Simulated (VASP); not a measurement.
# Co on the Nd site in a supercell of NdCo2, part 5 of 5

Wanted: what Co on the Nd site costs in NdCo2 and how the lattice relaxes round it. The start is a cell from a database of measured crystal structures.

VASP 6.6.1, plane waves and PAW; the level of theory is named at each step.

Still holding for the runs below: The data set Nd_3 holds the 4f electrons frozen in the core, so no f bands or f moments appear. The magnetic state follows from one typed start and may not be the lowest.

So far. Step 6 (Reference Nd): The run ended after 5 ionic steps, 0.005 eV below its first step, once forces and stress met EDIFFG = -0.02. Step 6 (Reference Nd): Energy at zero smearing: -10.26751 eV.

### Step 7. The defect cell

This step: PBEsol, spin-polarised from a ferromagnetic start, 4f electrons in the core; plane waves and PAW (Co, Nd_3) (VASP 6.6.1).

System of this step: Nd7Co17. The cell holds 24 atoms: 17 Co and 7 Nd. Cell: a = 7.136 Å, b = 7.136 Å, c = 7.136 Å, α = 90.0°, β = 90.0°, γ = 90.0°. It derives from NdCo2. Nearest the centre at fractional (0.750, 0.750, 0.750): Co1 at 0.00 Å, Co3 at 2.96 Å, Co4 at 2.96 Å, Co5 at 2.96 Å, Co8 at 2.96 Å, Co7 at 2.96 Å, Co11 at 2.96 Å, Co9 at 2.96 Å.

The host is treated as a metal, since its gap is under 0.3 eV or closed. The run keeps 24 symmetry operations, which cuts the number of k-points but bars distortions that break them. The atoms relax at the host's fixed cell.

INCAR reads:

```
SYSTEM = Nd7Co17
PREC = Normal
ENCUT = 300
EDIFF = 1E-05
NELM = 120
ISMEAR = 1
SIGMA = 0.2
LREAL = Auto
ALGO = Fast
GGA = PS
NBANDS = 154
ISPIN = 2
MAGMOM = 2 2 2 2 2 2 2 2 2 2 2 2 2 2 2 2 2 0 0 0 0 0 0 0
LMAXMIX = 6
LORBIT = 11
LWAVE = .FALSE.
LCHARG = .TRUE.
KPAR = 2
NCORE = 2
IBRION = 2
NSW = 50
ISIF = 2
EDIFFG = -0.03
POTIM = 0.4
MAXMIX = 40
ISYM = 2
```

POSCAR reads:

```
Nd7Co17
1.0
    7.1364759218      0.0000000000      0.0000000000
    0.0000000000      7.1364759218      0.0000000000
    0.0000000000      0.0000000000      7.1364759218
Co Nd
17 7
Direct
    0.7500000000      0.7500000000      0.7500000000
    0.3750000000      0.1250000000      0.3750000000
    0.8750000000      0.6250000000      0.3750000000
    0.8750000000      0.1250000000      0.8750000000
    0.3750000000      0.6250000000      0.8750000000
    0.3750000000      0.3750000000      0.1250000000
    0.8750000000      0.8750000000      0.1250000000
    0.8750000000      0.3750000000      0.6250000000
    0.3750000000      0.8750000000      0.6250000000
    0.1250000000      0.3750000000      0.3750000000
    0.6250000000      0.8750000000      0.3750000000
    0.6250000000      0.3750000000      0.8750000000
    0.1250000000      0.8750000000      0.8750000000
    0.1250000000      0.1250000000      0.1250000000
    0.6250000000      0.6250000000      0.1250000000
    0.6250000000      0.1250000000      0.6250000000
    0.1250000000      0.6250000000      0.6250000000
    0.2500000000      0.2500000000      0.7500000000
    0.2500000000      0.7500000000      0.2500000000
    0.7500000000      0.2500000000      0.2500000000
    0.5000000000      0.5000000000      0.5000000000
    0.0000000000      0.0000000000      0.5000000000
    0.0000000000      0.5000000000      0.0000000000
    0.5000000000      0.0000000000      0.0000000000
```

KPOINTS reads:

```
Automatic mesh
0
Monkhorst-Pack
3 3 3
0 0 0
```

Potentials, in the order of the species: Co and Nd_3 (PBE family, release 64).

Started as:

```
mpirun -np 4 vasp_std
```

The program printed:

```text
[banner, memory and clock lines left out]
running    4 mpi-ranks, on    1 nodes
 distrk:  each k-point on    2 cores,    2 groups
 distr:  one band on    2 cores,    1 groups

 POSCAR found type information on POSCAR CoNd
 POSCAR found :  2 types and      24 ions
 [... a notice as in an earlier step ...]

 LDA part: xc-table for (Slater+PW92), standard interpolation
 POSCAR, INCAR and KPOINTS ok, starting setup
 FFT: planning ... GRIDC
 FFT: planning ... GRID_SOFT
 FFT: planning ... GRID
 WAVECAR not read
 entering main loop
       N       E                     dE             d eps       ncg     rms          rms(c)
DAV:   1     0.179915099731E+04    0.17992E+04   -0.67367E+04  2464   0.116E+03
DAV:   2     0.966822892877E+01   -0.17895E+04   -0.17039E+04  2464   0.364E+02
DAV:   3    -0.189625631045E+03   -0.19929E+03   -0.17103E+03  2700   0.131E+02
DAV:   4    -0.216285316996E+03   -0.26660E+02   -0.25736E+02  4352   0.384E+01
DAV:   5    -0.217417388580E+03   -0.11321E+01   -0.11292E+01  3800   0.762E+00    0.719E+01
RMM:   6    -0.399200199673E+03   -0.18178E+03   -0.14094E+03  2667   0.150E+02    0.159E+02
RMM:   7    -0.218113187308E+03    0.18109E+03   -0.34403E+02  2479   0.724E+01    0.598E+01
RMM:   8    -0.200990737526E+03    0.17122E+02   -0.55685E+01  2523   0.239E+01    0.764E+01
RMM:   9    -0.184925231738E+03    0.16066E+02   -0.23952E+01  2544   0.193E+01    0.578E+01
RMM:  10    -0.175745366654E+03    0.91799E+01   -0.21672E+01  2595   0.158E+01    0.309E+01
RMM:  11    -0.167229095838E+03    0.85163E+01   -0.59757E+00  2660   0.863E+00    0.152E+01
RMM:  12    -0.166481375155E+03    0.74772E+00   -0.26078E+00  2952   0.418E+00    0.943E+00
RMM:  13    -0.166509054360E+03   -0.27679E-01   -0.13194E+00  3445   0.231E+00    0.549E+00
RMM:  14    -0.166657639817E+03   -0.14859E+00   -0.32135E-01  3713   0.122E+00    0.415E+00
RMM:  15    -0.166751287961E+03   -0.93648E-01   -0.19172E-01  3328   0.113E+00    0.277E+00
RMM:  16    -0.166777191871E+03   -0.25904E-01   -0.82786E-02  3822   0.513E-01    0.239E+00
RMM:  17    -0.166768360932E+03    0.88309E-02   -0.52409E-02  3869   0.445E-01    0.122E+00
RMM:  18    -0.166777125717E+03   -0.87648E-02   -0.16441E-02  3584   0.328E-01    0.116E+00
RMM:  19    -0.166776920918E+03    0.20480E-03   -0.12072E-02  3879   0.229E-01    0.667E-01
RMM:  20    -0.166778391243E+03   -0.14703E-02   -0.43347E-03  3943   0.142E-01    0.519E-01
RMM:  21    -0.166778558272E+03   -0.16703E-03   -0.19556E-03  3856   0.104E-01    0.334E-01
RMM:  22    -0.166778950844E+03   -0.39257E-03   -0.11616E-03  3997   0.779E-02    0.113E-01
RMM:  23    -0.166779109714E+03   -0.15887E-03   -0.68570E-04  4016   0.527E-02    0.746E-02
RMM:  24    -0.166779144442E+03   -0.34728E-04   -0.29658E-04  3531   0.301E-02    0.367E-02
RMM:  25    -0.166779162742E+03   -0.18300E-04   -0.17847E-04  3110   0.279E-02    0.390E-02
RMM:  26    -0.166779171993E+03   -0.92515E-05   -0.10392E-04  2465   0.177E-02    0.175E-02
RMM:  27    -0.166779178518E+03   -0.65251E-05   -0.63740E-05  2197   0.147E-02
   1 F= -.16677918E+03 E0= -.16677755E+03  d E =-.166779E+03  mag=    17.0183
 curvature:   0.00 expect dE= 0.000E+00 dE for cont linesearch  0.000E+00
 trial: gam= 0.00000 g(F)=  0.399E+00 g(S)=  0.000E+00 ort = 0.000E+00 (trialstep = 0.100E+01)
 search vector abs. value=  0.399E+00
 bond charge predicted
       N       E                     dE             d eps       ncg     rms          rms(c)
DAV:   1    -0.167078821661E+03   -0.29965E+00   -0.42229E+01  2472   0.164E+01    0.540E+00
RMM:   2    -0.167003671885E+03    0.75150E-01   -0.12736E+00  2583   0.419E+00    0.276E+00
RMM:   3    -0.167111299314E+03   -0.10763E+00   -0.35310E-01  3035   0.191E+00    0.166E+00
RMM:   4    -0.167122280117E+03   -0.10981E-01   -0.80493E-02  3766   0.723E-01    0.108E+00
RMM:   5    -0.167119963001E+03    0.23171E-02   -0.15788E-02  3659   0.300E-01    0.293E-01
RMM:   6    -0.167120318156E+03   -0.35516E-03   -0.65557E-03  3987   0.151E-01    0.326E-01
RMM:   7    -0.167120672112E+03   -0.35396E-03   -0.24742E-03  3982   0.917E-02    0.128E-01
RMM:   8    -0.167120832192E+03   -0.16008E-03   -0.12110E-03  3996   0.609E-02    0.845E-02
RMM:   9    -0.167120889943E+03   -0.57751E-04   -0.53022E-04  3696   0.382E-02    0.405E-02
RMM:  10    -0.167120905789E+03   -0.15846E-04   -0.30442E-04  3386   0.308E-02    0.285E-02
RMM:  11    -0.167120927030E+03   -0.21241E-04   -0.15894E-04  2727   0.199E-02    0.181E-02
RMM:  12    -0.167120937562E+03   -0.10532E-04   -0.85275E-05  2202   0.145E-02    0.134E-02
RMM:  13    -0.167120944426E+03   -0.68646E-05   -0.61839E-05  2184   0.137E-02
   2 F= -.16712094E+03 E0= -.16711705E+03  d E =-.341766E+00  mag=    16.9602
[...]
WARNING in EDDRMM: call to ZHEGV failed, returncode =   6  3     87
[...]
WARNING in EDDRMM: call to ZHEGV failed, returncode =   6  3     76
[...]
3 F= -.16745108E+03 E0= -.16743772E+03  d E =-.671902E+00  mag=    16.5007
[...]
4 F= -.16745377E+03 E0= -.16744115E+03  d E =-.674595E+00  mag=    16.5606
 curvature:  -1.61 expect dE=-0.110E-02 dE for cont linesearch -0.799E-08
 trial: gam= 0.00161 g(F)=  0.686E-03 g(S)=  0.000E+00 ort = 0.445E-04 (trialstep = 0.146E+01)
 search vector abs. value=  0.688E-03
 bond charge predicted
       N       E                     dE             d eps       ncg     rms          rms(c)
DAV:   1    -0.167454214828E+03   -0.44477E-03   -0.19289E-01  2592   0.103E+00    0.169E-01
RMM:   2    -0.167454496152E+03   -0.28132E-03   -0.29607E-03  2499   0.235E-01    0.911E-02
RMM:   3    -0.167454613191E+03   -0.11704E-03   -0.82564E-04  3187   0.817E-02    0.446E-02
RMM:   4    -0.167454602378E+03    0.10813E-04   -0.13397E-04  3275   0.342E-02    0.206E-02
RMM:   5    -0.167454605090E+03   -0.27115E-05   -0.32750E-05  2063   0.144E-02
   5 F= -.16745461E+03 E0= -.16744182E+03  d E =-.832029E-03  mag=    16.5546
 trial-energy change:   -0.000832  1 .order   -0.000829   -0.001001   -0.000658
 step:   4.2498(harm=  4.2498)  dis= 0.00376  next Energy=  -167.455232 (dE=-0.146E-02)
 reached required accuracy - stopping structural energy minimisation
```

It took 3.8 min on 4 MPI ranks of Intel Xeon Platinum 8488C (Sapphire Rapids), shared host; peak memory 0.91 GiB; 15 min of CPU time.

OUTCAR, selected parts (step 7):

```text
   k-points           NKPTS =      4   k-points in BZ     NKDIM =      4   number of bands    NBANDS=    154

   NELECT =     230.0000    total number of electrons

 E-fermi :   7.3871

 spin component 1
 k-point     1 :       0.0000    0.0000    0.0000
  band No.  band energies     occupation
    ...
    119       7.2772      0.89601
    120       7.2772      0.89601
    121       7.3015      0.82813
    122       7.3015      0.82813
    123       7.3015      0.82813
    124       7.5794     -0.02063
    125       7.5794     -0.02063
    126       7.5794     -0.02063
    127       7.8869     -0.00116
    128       7.8869     -0.00116
    ...

 k-point     2 :       0.3333    0.0000    0.0000
  band No.  band energies     occupation
    ...
    119       6.8783      1.00095
    120       6.9149      1.00210
    121       6.9149      1.00210
    122       6.9280      1.00275
    123       7.3567      0.62708
    124       7.5449      0.01291
    125       7.7130     -0.02171
    126       7.7130     -0.02171
    127       7.9230     -0.00050
    128       7.9366     -0.00036
    ...

  Total       -5.9855314     -5.9855314     -5.9855314      0.0000000      0.0000000      0.0000000
  in kB      -26.3852907    -26.3852907    -26.3852907      0.0000000      0.0000000      0.0000000
  external PRESSURE =     -26.3852907 kB  Pullay stress =       0.0000000 kB

 POSITION                                       TOTAL-FORCE (eV/Angst)
 -----------------------------------------------------------------------------------
      5.35236      5.35236      5.35236        -0.000000     -0.000000      0.000000
      2.67049      0.89775      2.67049        -0.003614      0.003614     -0.003614
      6.21584      4.48887      2.74653        -0.013257      0.013257      0.008299
      6.21584      0.82170      6.21584        -0.013257     -0.008299     -0.013257
      2.74653      4.48887      6.21584         0.008299      0.013257     -0.013257
      2.67049      2.67049      0.89775        -0.003614     -0.003614      0.003614
      6.21584      6.21584      0.82170        -0.013257     -0.013257     -0.008299
      6.21584      2.74653      4.48887        -0.013257      0.008299      0.013257
      2.74653      6.21584      4.48887         0.008299     -0.013257      0.013257
      0.89775      2.67049      2.67049         0.003614     -0.003614     -0.003614
      4.48887      6.21584      2.74653         0.013257     -0.013257      0.008299
      4.48887      2.74653      6.21584         0.013257      0.008299     -0.013257
      0.82170      6.21584      6.21584        -0.008299     -0.013257     -0.013257
      0.89775      0.89775      0.89775         0.003614      0.003614      0.003614
      4.48887      4.48887      0.82170         0.013257      0.013257     -0.008299
      4.48887      0.82170      4.48887         0.013257     -0.008299      0.013257
      0.82170      4.48887      4.48887        -0.008299      0.013257      0.013257
      1.78412      1.78412      5.35236        -0.000000      0.000000      0.000000
      1.78412      5.35236      1.78412        -0.000000     -0.000000      0.000000
      5.35236      1.78412      1.78412        -0.000000      0.000000      0.000000
      3.65371      3.65371      3.65371        -0.016220     -0.016220     -0.016220
      7.05100      7.05100      3.65371         0.016220      0.016220     -0.016220
      7.05100      3.65371      7.05100         0.016220     -0.016220      0.016220
      3.65371      7.05100      7.05100        -0.016220      0.016220      0.016220
 -----------------------------------------------------------------------------------
    total drift:                                0.000005      0.000005      0.000000

  FREE ENERGIE OF THE ION-ELECTRON SYSTEM (eV)
  ---------------------------------------------------
  free  energy   TOTEN  =      -167.4546050895 eV

  energy  without entropy=     -167.4162351060  energy(sigma->0) =     -167.44181510

 magnetization (x)
# of ion       s       p       d       tot
------------------------------------------
    1        0.023  -0.027   1.720   1.717
    2       -0.005  -0.026   1.143   1.113
    3       -0.005  -0.026   1.116   1.085
    4       -0.005  -0.026   1.116   1.085
    5       -0.005  -0.026   1.116   1.085
    6       -0.005  -0.026   1.143   1.113
    7       -0.005  -0.026   1.116   1.085
    8       -0.005  -0.026   1.116   1.085
    9       -0.005  -0.026   1.116   1.085
   10       -0.005  -0.026   1.143   1.113
   11       -0.005  -0.026   1.116   1.085
   12       -0.005  -0.026   1.116   1.085
   13       -0.005  -0.026   1.116   1.085
   14       -0.005  -0.026   1.143   1.113
   15       -0.005  -0.026   1.116   1.085
   16       -0.005  -0.026   1.116   1.085
   17       -0.005  -0.026   1.116   1.085
   18       -0.011  -0.020  -0.189  -0.220
   19       -0.011  -0.020  -0.189  -0.220
   20       -0.011  -0.020  -0.189  -0.220
   21       -0.014  -0.018  -0.165  -0.198
   22       -0.014  -0.018  -0.165  -0.198
   23       -0.014  -0.018  -0.165  -0.198
   24       -0.014  -0.018  -0.165  -0.198
--------------------------------------------------
tot         -0.142  -0.577  18.459  17.740

[... 6 parts as in an earlier step ...]

[... 12 further parts left out ...]
```

Relaxation path:

```
step  energy less that of the first step (eV)  largest force (eV/Å)
   1                                   0.0000                1.1787
   2                                  -0.3418                0.8402
   3                                  -0.6719                0.1056
   4                                  -0.6746                0.0323
   5                                  -0.6754                0.0281
```

The atoms that moved most (Å):

```
atom      dx      dy      dz  length
Nd21   0.085   0.085   0.085   0.148
Nd22  -0.085  -0.085   0.085   0.148
Nd23  -0.085   0.085  -0.085   0.148
Nd24   0.085  -0.085  -0.085   0.148
 Co4  -0.029  -0.070  -0.029   0.081
 Co7  -0.029  -0.029  -0.070   0.081
Co16   0.029  -0.070   0.029   0.081
Co15   0.029   0.029  -0.070   0.081
```

The relaxed structure:

```xyz
24
Lattice="7.1365 0.0000 0.0000 0.0000 7.1365 0.0000 0.0000 0.0000 7.1365" Properties=species:S:1:pos:R:3 pbc="T T T"
Co    5.3524    5.3524    5.3524
Co    2.6705    0.8978    2.6705
Co    6.2158    4.4889    2.7465
Co    6.2158    0.8217    6.2158
Co    2.7465    4.4889    6.2158
Co    2.6705    2.6705    0.8978
Co    6.2158    6.2158    0.8217
Co    6.2158    2.7465    4.4889
Co    2.7465    6.2158    4.4889
Co    0.8978    2.6705    2.6705
Co    4.4889    6.2158    2.7465
Co    4.4889    2.7465    6.2158
Co    0.8217    6.2158    6.2158
Co    0.8978    0.8978    0.8978
Co    4.4889    4.4889    0.8217
Co    4.4889    0.8217    4.4889
Co    0.8217    4.4889    4.4889
Nd    1.7841    1.7841    5.3524
Nd    1.7841    5.3524    1.7841
Nd    5.3524    1.7841    1.7841
Nd    3.6537    3.6537    3.6537
Nd   -0.0855   -0.0855    3.6537
Nd   -0.0855    3.6537   -0.0855
Nd    3.6537   -0.0855   -0.0855
```

This step gave:

| Item | Value |
| --- | --- |
| electronic cycles | 70 |
| electrons | 230 |
| free energy (TOTEN) | -167.4546 eV |
| energy at zero smearing | -167.4418 eV |
| Fermi energy | 7.387 eV |
| moment of the cell, from the last line of the log | 16.55 μB |

Spin moment in the PAW sphere by atom:

| atom | spin moment in the PAW sphere (μB) |
| --- | --- |
| Co1 | 1.72 |
| Co2 | 1.11 |
| Co3 | 1.08 |
| Co4 | 1.08 |
| Co5 | 1.08 |
| Co6 | 1.11 |
| Co7 | 1.08 |
| Co8 | 1.08 |
| Co9 | 1.08 |
| Co10 | 1.11 |
| Co11 | 1.08 |
| Co12 | 1.08 |
| Co13 | 1.08 |
| Co14 | 1.11 |
| Co15 | 1.08 |
| Co16 | 1.08 |
| Co17 | 1.08 |
| Nd18 | -0.22 |
| Nd19 | -0.22 |
| Nd20 | -0.22 |
| Nd21 | -0.20 |
| Nd22 | -0.20 |
| Nd23 | -0.20 |
| Nd24 | -0.20 |

Spin density in the ac plane at fractional y = 0.750, through the centre, with atoms of Co and Nd within 0.45 Å of it.

Ten even steps from '_' (-0.1 e/Å³) to '@' (2.3 e/Å³), each cell a mean:
```
________________________________________
________________________________________
____________________________....________
__________________________..==++::______
__________________________::##@@++..____
__________________________::**##==..____
____________________________::::..______
________________________________________
________________________________________
________________________________________
________________________________________
________________________________________
________________________________________
________________________________________
________________________________________
________________________________________
________________________________________
________________________________________
________________________________________
________________________________________
```
Columns run along a (7.1 Å), rows up along c (7.1 Å). Atoms in or near the plane, at fractional coordinates: Co at (0.75, 0.75), Nd at (0.25, 0.25).

Valence density in the ac plane at fractional y = 0.750, through the centre, with atoms of Co and Nd within 0.45 Å of it. It is the smooth field of the valence electrons, not physical close to the nuclei.

Ten steps, logarithmic in the rise over the least value, from '_' (0.2 e/Å³) to '@' (8.4 e/Å³), each cell a mean:
```
....::........::::..____________________
..::--::::..::----::________......______
..------::..::----::______::==++--..____
..::--::::..::::::::____..++##%%##--..__
..::::::....::::::..____::**@@@@%%++..__
..::::::....::::::..____::**%%@@##==..__
..::----::..::----::____..--****++::____
..------::..::----::______..::::..______
..::::::......::::..____________________
........______......____________________
____________________....::::....::::::..
______..::--::..____..::----::::::----::
____::==++++++--..__..::----::::::----::
____--++####**++::____..::::::::::::::..
__..==**######++--____..................
__..==**######++::____..::::....::::::..
____::++****++==..__..::----::::::--::..
______::====--::____..::----::::------::
________....________..::--::::::::--::..
____________________....................
```
Columns run along a (7.1 Å), rows up along c (7.1 Å). Atoms in or near the plane, at fractional coordinates: Co at (0.75, 0.75), Nd at (0.25, 0.25).

The run ended after 5 ionic steps, 0.675 eV below its first step, once the forces on the free atoms met EDIFFG = -0.03.

The 16 first neighbours (Co and Nd) lie 2.99 Å from the site on average (2.96 to 3.09) in the perfect crystal and 2.89 Å on average from the atom on it after the relaxation (-3.3 %).

### Step 8. Formation energies

This step: point defect, PBEsol; plane waves and PAW (VASP 6.6.1).

This step runs nothing: it gathers the runs above.

Numbers from this step:

| Property | Result |
| --- | --- |
| formation energy of the neutral defect | 1.360 eV |
| host formation enthalpy | -0.04909 eV/atom |

Formation energy:

| formation energy (eV) | largest move (Å) |
| --- | --- |
| 1.36 | 0.148 |

The formation energy is the energy of the relaxed defect cell less that of the perfect cell, with each removed atom booked to its reference and each added atom taken from it.

References, in eV an atom: Co -7.746 (crystal P6_3/mmc) and Nd -5.134 (crystal P6_3/mmc). They were run at the supercell's cutoff and functional, without U, and count both elements from their own phases.

### Step 9. Summary of results

| Quantity | Value |
| --- | --- |
| formation energy at charge 0 | 1.360 eV |
| host formation enthalpy | -0.0491 eV/atom |

Co on the Nd site costs 1.36 eV, with every exchanged atom at the energy of its element. The 16 first neighbours (Co and Nd) lie 2.99 Å from the site on average (2.96 to 3.09) in the perfect crystal and 2.89 Å on average from the atom on it after the relaxation (-3.3 %). The cell's moment changes from 10.6 to 16.6 μB, so the energy holds a change of the magnetic state beyond the defect. With metallic smearing the value can move by tenths of an eV with the k mesh. The supercell of 24 atoms is small, so interactions between images remain.

[Lines on the potential files, build, host, timing and source positions are cut from VASP's logs without a mark.]

[Logs are printed without paths, hosts, clocks, repeated set-up lines and the standing remarks that a program may print on its own settings, such as how far it seeks lower states.]

[Hosts, paths, dates, database ids (printed as entryN), source tags and the programs' standing remarks are cut or masked in the printed files.]

[In band tables of VASP the shares of atoms and orbitals are scaled to a sum of 1 inside the atoms' spheres.]

[Runs that stopped without an error message from VASP are left out.]
